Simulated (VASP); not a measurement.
# HgF2 (Fm-3m) in VASP: notebook

One crystal, HgF2, is run at these levels: PBE+D3(BJ); tasks: single point, relaxation of cell and atoms.

All numbers are computed with VASP 6.6.1; they aren't measurements. Logs are shortened: lines on timing, memory, paths and dates and some standing lists are left out, and cuts for length are marked.

## 1. The undisturbed crystal

It takes space group Fm-3m (No. 225, cubic). The conventional cell has a = 5.607 Å, b = 5.607 Å, c = 5.607 Å, α = 90.00°, β = 90.00°, γ = 90.00°. Hg (site symmetry m-3m) is surrounded by 8 F at 2.43 Å. F (site symmetry -43m) is surrounded by 4 Hg at 2.43 Å.

## 2. Single point, PBE+D3(BJ) (cell and atoms relaxed tightly for response)

INCAR reads:

```
  ALGO = Fast
  EDIFF = 1E-6
  ENCUT = 520
  GGA = PE
  ISIF = 2
  ISMEAR = 0
  IVDW = 12
  LASPH = True
  LCHARG = False
  LREAL = False
  LWAVE = False
  NBANDS = 20
  NELM = 60
  PREC = Accurate
  SIGMA = 0.01
```

KPOINTS reads:

```
k-points
0
Gamma
  8 8 8
```

POSCAR reads:

```
HgF2
1.0
    0.0000000000      2.8038207754      2.8038207754
    2.8038207754      0.0000000000      2.8038207754
    2.8038207754      2.8038207754      0.0000000000
Hg F
1 2
Direct
    0.0000000000      0.0000000000      0.0000000000
    0.2500000000      0.2500000000      0.2500000000
    0.7500000000      0.7500000000      0.7500000000
```

Potentials or basis: VASP PAW PBE potentials, release 64 (Hg, F).

The run is started by

```
cat potpaw_PBE.64/Hg/POTCAR potpaw_PBE.64/F/POTCAR > POTCAR
mpirun -np 1 vasp_std > vasp.out
```

OUTCAR:

```text
EDIFF = 1E-6
   ENCUT = 520
   GGA = PE
   ISIF = 2
   ISMEAR = 0
   IVDW = 12
   LASPH = True
   LREAL = False
   NELM = 60
   PREC = Accurate
 IVDW          = 12

 ion  position               nearest neighbor table
   1  0.000  0.000  0.000-   3 2.43   3 2.43   3 2.43   2 2.43   3 2.43   2 2.43   2 2.43   2 2.43

   2  0.250  0.250  0.250-   1 2.43   1 2.43   1 2.43   1 2.43
   3  0.750  0.750  0.750-   1 2.43   1 2.43   1 2.43   1 2.43

  LATTYP: Found a face centered cubic cell.
 ALAT       =     5.6076415508

  Lattice vectors:

 A1 = (   0.0000000000,   2.8038207754,   2.8038207754)
 A2 = (   2.8038207754,   0.0000000000,   2.8038207754)
 A3 = (   2.8038207754,   2.8038207754,   0.0000000000)

Analysis of symmetry for initial positions (statically):
=====================================================================
 Subroutine PRICEL returns:
 Original cell was already a primitive cell.

 Routine SETGRP: Setting up the symmetry group for a
 face centered cubic supercell.

 Subroutine GETGRP returns: Found 48 space group operations
 (whereof 48 operations were pure point group operations)
 out of a pool of 48 trial point group operations.

The static configuration has the point symmetry O_h .

Analysis of symmetry for dynamics (positions and initial velocities):
=====================================================================
 Subroutine PRICEL returns:
 Original cell was already a primitive cell.

 Routine SETGRP: Setting up the symmetry group for a
 face centered cubic supercell.

 Subroutine GETGRP returns: Found 48 space group operations
 (whereof 48 operations were pure point group operations)
 out of a pool of 48 trial point group operations.

The dynamic configuration has the point symmetry O_h .

 Subroutine INISYM returns: Found 48 space group operations
 (whereof 48 operations are pure point group operations),
 and found     1 'primitive' translations

----------------------------------------------------------------------------------------

                                     Primitive cell

  volume of cell :      44.0840

  direct lattice vectors                    reciprocal lattice vectors
     0.000000000  2.803820775  2.803820775    -0.178328089  0.178328089  0.178328089
     2.803820775  0.000000000  2.803820775     0.178328089 -0.178328089  0.178328089
     2.803820775  2.803820775  0.000000000     0.178328089  0.178328089 -0.178328089

  length of vectors
     3.965201367  3.965201367  3.965201367     0.308873310  0.308873310  0.308873310

  position of ions in fractional coordinates (direct lattice)
     0.000000000  0.000000000  0.000000000
     0.250000000  0.250000000  0.250000000
     0.750000000  0.750000000  0.750000000

  ion indices of the primitive-cell ions
   primitive index   ion index
                 1           1
                 2           2
                 3           3

----------------------------------------------------------------------------------------

 KPOINTS: k-points

Automatic generation of k-mesh.
 Grid dimensions read from file:
 generate k-points for:    8    8    8

 Generating k-lattice:

  Cartesian coordinates                     Fractional coordinates (reciprocal lattice)
    -0.022291011  0.022291011  0.022291011     0.125000000  0.000000000  0.000000000
     0.022291011 -0.022291011  0.022291011     0.000000000  0.125000000  0.000000000
     0.022291011  0.022291011 -0.022291011     0.000000000  0.000000000  0.125000000

  Length of vectors
     0.038609164  0.038609164  0.038609164

  Shift w.r.t. Gamma in fractional coordinates (k-lattice)
     0.000000000  0.000000000  0.000000000

 Subroutine IBZKPT returns following result:
 ===========================================

 Found     29 irreducible k-points:

 Following reciprocal coordinates:
            Coordinates               Weight
  0.000000  0.000000  0.000000      1.000000
  0.125000  0.000000  0.000000      8.000000
  0.250000  0.000000  0.000000      8.000000
  0.375000  0.000000  0.000000      8.000000
  0.500000  0.000000  0.000000      4.000000
  0.125000  0.125000  0.000000      6.000000
[... 16 lines left out ...]
  0.500000  0.250000  0.125000     48.000000
 -0.375000  0.250000  0.125000     24.000000
 [... further k-points ...]
   k-points           NKPTS =     29   k-points in BZ     NKDIM =     29   number of bands    NBANDS=     20
   number of dos      NEDOS =    301   number of ions     NIONS =      3
   total plane-waves  NPLWV =  27000
   dimension x,y,z NGX =    30 NGY =   30 NGZ =   30
   dimension x,y,z NGXF=    60 NGYF=   60 NGZF=   60
   ions per type =               1   2
   NGX,Y,Z   is equivalent  to a cutoff of  12.58, 12.58, 12.58 a.u.
   NGXF,Y,Z  is equivalent  to a cutoff of  25.16, 25.16, 25.16 a.u.
 SYSTEM =  unknown system
   PREC   = accura    normal or accurate (medium, high low for compatibility)
   ISTART =      0    job   : 0-new  1-cont  2-samecut
   ICHARG =      2    charge: 1-file 2-atom 10-const
   ISPIN  =      1    spin polarized calculation?
   LNONCOLLINEAR =      F non collinear calculations
   LSORBIT =      F    spin-orbit coupling
   LASPH  =      T    aspherical Exc in radial PAW
   ENCUT  =  520.0 eV  38.22 Ry    6.18 a.u.   7.37  7.37  7.37*2*pi/ulx,y,z
   NELM   =     60;   NELMIN=  2; NELMDL= -5     # of ELM steps
   EDIFF  = 0.1E-05   stopping-criterion for ELM
   LREAL  =      F    real-space projection
   EDIFFG = 0.1E-04   stopping-criterion for IOM
   NSW    =      0    number of steps for IOM
   IBRION =     -1    ionic relax: 0-MD 1-quasi-New 2-CG
   NFREE  =      0    steps in history (QN), initial steepest desc. (CG)
   ISIF   =      2    stress and relaxation
   ISYM   =      2    0-nonsym 1-usesym 2-fastsym
   POTIM  = 0.5000    time-step for ionic-motion
   TEBEG  =    0.0;   TEEND  =   0.0 temperature during run
   PSTRESS=    0.0 pullay stress
   NELECT =      26.0000    total number of electrons
   NUPDOWN=      -1.0000    fix difference up-down
   EMIN   =  10.00;   EMAX   =-10.00  energy-range for DOS
   EFERMI =   0.00;   METHOD = LEGACY
   ISMEAR =     0;   SIGMA  =   0.01  broadening in eV -4-tet -1-fermi 0-gaus
   EFERMI_NEDOS =   21; number of points for ismear=-14 and -15
   IALGO  =     68    algorithm
   IMIX   =      4    mixing-type and parameters
     AMIX     =   0.40;   BMIX     =  1.00
     AMIX_MAG =   1.60;   BMIX_MAG =  1.00
  volume/ion in A,a.u.               =      14.69        99.16
  Fermi-wavevector in a.u.,A,eV,Ry     =   1.372900  2.594406 25.645016  1.884856
  Thomas-Fermi vector in A             =   2.498466
   LORBIT       =      0    0 simple, 1 ext, 2 COOP (PROOUT), +10 PAW based schemes
   GGA     = PE    functional components
   LHFCALC =     F    Hartree Fock is set to
   AEXX    =    0.0000 exact exchange contribution
   IVDW    =    12    specifies the selected vdW correction
   LEPSILON=     F    determine dielectric tensor
   LRPA    =     F    only Hartree local field effects (RPA)
 non-spin polarized calculation
 RMM-DIIS sequential band-by-band and
 Gauss-broadening in eV      SIGMA  =   0.01
  energy-cutoff  :      520.00
  volume of cell :       44.08
 maximum number of plane-waves:      1243
 NGX is ok and might be reduce to    30
   NGX = 15   NGY = 15   NGZ = 15

 number of electron      26.0000024 magnetization

 Free energy of the ion-electron system (eV)
  ---------------------------------------------------
  ext. energy  EPLUGINS =         0.00000000
  ---------------------------------------------------
  free energy    TOTEN  =        -7.96638632 eV

  energy without entropy =       -7.96638632  energy(sigma->0) =       -7.96638632

 E-fermi :  -1.2788     XC(G=0): -10.0233

 val. band max:       -1.3245921533   @ k =   0.0000   0.0000   0.0000
 cond. band min:      -0.4204088179   @ k =   0.0000   0.0000   0.0000
 fundamental gap:      0.9041833354
 Fermi energy:        -1.2788062061

 k-point     1 :       0.0000    0.0000    0.0000
  band No.  band energies     occupation
      1     -22.1455      2.00000
      2     -21.3122      2.00000
      3      -6.2182      2.00000
      4      -6.2182      2.00000
      5      -6.2182      2.00000
      6      -4.5364      2.00000
[... 12 lines left out ...]
     19      18.3583      0.00000
     20      18.3583      0.00000

 k-point     2 :       0.1250    0.0000    0.0000
  band No.  band energies     occupation
      1     -22.1056      2.00000
      2     -21.3441      2.00000
      3      -6.1516      2.00000
      4      -6.1516      2.00000
      5      -6.0447      2.00000
      6      -4.5735      2.00000
[... 12 lines left out ...]
     19      17.7653      0.00000
     20      17.7653      0.00000

 k-point     3 :       0.2500    0.0000    0.0000
  band No.  band energies     occupation
      1     -21.9990      2.00000
      2     -21.4319      2.00000
      3      -5.9932      2.00000
      4      -5.9932      2.00000
      5      -5.5587      2.00000
      6      -4.6158      2.00000
[... 12 lines left out ...]
     19      16.9654      0.00000
     20      16.9654      0.00000

 k-point     4 :       0.3750    0.0000    0.0000
  band No.  band energies     occupation
      1     -21.8565      2.00000
      2     -21.5534      2.00000
      3      -5.8527      2.00000
      4      -5.8527      2.00000
      5      -4.8619      2.00000
      6      -4.5442      2.00000
[... 429 lines left out ...]
 k-point    23 :       0.5000    0.2500    0.1250
  band No.  band energies     occupation
      1     -21.8108      2.00000
      2     -21.5815      2.00000
      3      -5.7551      2.00000
      4      -5.6006      2.00000
      5      -5.2369      2.00000
      6      -4.7070      2.00000
[... 12 lines left out ...]
     19      16.8910      0.00000
     20      19.3617      0.00000

 k-point    24 :      -0.3750    0.2500    0.1250
  band No.  band energies     occupation
      1     -21.7082      2.00000
      2     -21.6752      2.00000
      3      -5.7158      2.00000
      4      -5.5627      2.00000
      5      -5.1773      2.00000
      6      -4.6885      2.00000
[... 12 lines left out ...]
     19      16.7173      0.00000
     20      19.3845      0.00000

 [... further k-points ...]

------------------------ aborting loop because EDIFF is reached ----------------------------------------

 Edisp (eV)   -0.48159

 E8    (eV) :    -0.1863

  FORCE on cell =-STRESS in cart. coord.  units (eV):
  Direction    XX          YY          ZZ          XY          YZ          ZX
  --------------------------------------------------------------------------------------
  -------------------------------------------------------------------------------------
  Total       0.10418     0.10418     0.10418    -0.00000     0.00000     0.00000
  in kB       3.78621     3.78621     3.78621    -0.00000     0.00000     0.00000
  external pressure =        3.79 kB  Pullay stress =        0.00 kB

 VOLUME and BASIS-vectors are now :
 -----------------------------------------------------------------------------
  energy-cutoff  :      520.00
  volume of cell :       44.08
      direct lattice vectors                 reciprocal lattice vectors
     0.000000000  2.803820775  2.803820775    -0.178328089  0.178328089  0.178328089
     2.803820775  0.000000000  2.803820775     0.178328089 -0.178328089  0.178328089
     2.803820775  2.803820775  0.000000000     0.178328089  0.178328089 -0.178328089

 POSITION                                       TOTAL-FORCE (eV/Angst)
 -----------------------------------------------------------------------------------
      0.00000      0.00000      0.00000        -0.000000     -0.000000      0.000000
      1.40191      1.40191      1.40191         0.000000      0.000000      0.000000
      4.20573      4.20573      4.20573        -0.000000     -0.000000     -0.000000
 -----------------------------------------------------------------------------------
    total drift:                                0.000000     -0.000000      0.000000

  FREE ENERGIE OF THE ION-ELECTRON SYSTEM (eV)
  ---------------------------------------------------
  free  energy   TOTEN  =        -8.4479733226 eV

  energy  without entropy=       -8.4479733226  energy(sigma->0) =       -8.44797332
```

Run time: 32 s. Hardware: 1 thread of Intel Xeon Platinum 8375C at 2.90GHz (Ice Lake), shared host; peak memory 0.18 GiB.

Results:

| Quantity | Value |
| --- | --- |
| Free energy | -8.4480 eV |
| Pressure | 0.4 GPa |
| Band gap on the k mesh | 0.90 eV, direct |
| Dispersion energy per atom | -0.161 eV |

Levels at points of the mesh, in eV from the valence-band top:
```
           k point  band 9  band 10  band 11  band 12  band 13  band 14  band 15  band 16  band 17  band 18
(0.00, 0.00, 0.00)   -1.28    -1.28     0.00     0.00     0.00     0.90    11.78    11.78    11.78    15.39
(0.50, 0.00, 0.00)   -2.35    -2.00    -2.00    -0.08    -0.08     4.49     8.28    13.19    13.19    17.41
(0.50, 0.50, 0.00)   -2.93    -2.57    -0.89    -0.14    -0.14     5.09     8.62    11.73    12.87    12.87
```

Caveat: spin-orbit coupling is left out, which moves the levels of the heavy elements.

(Continued in part 2 of 2.)
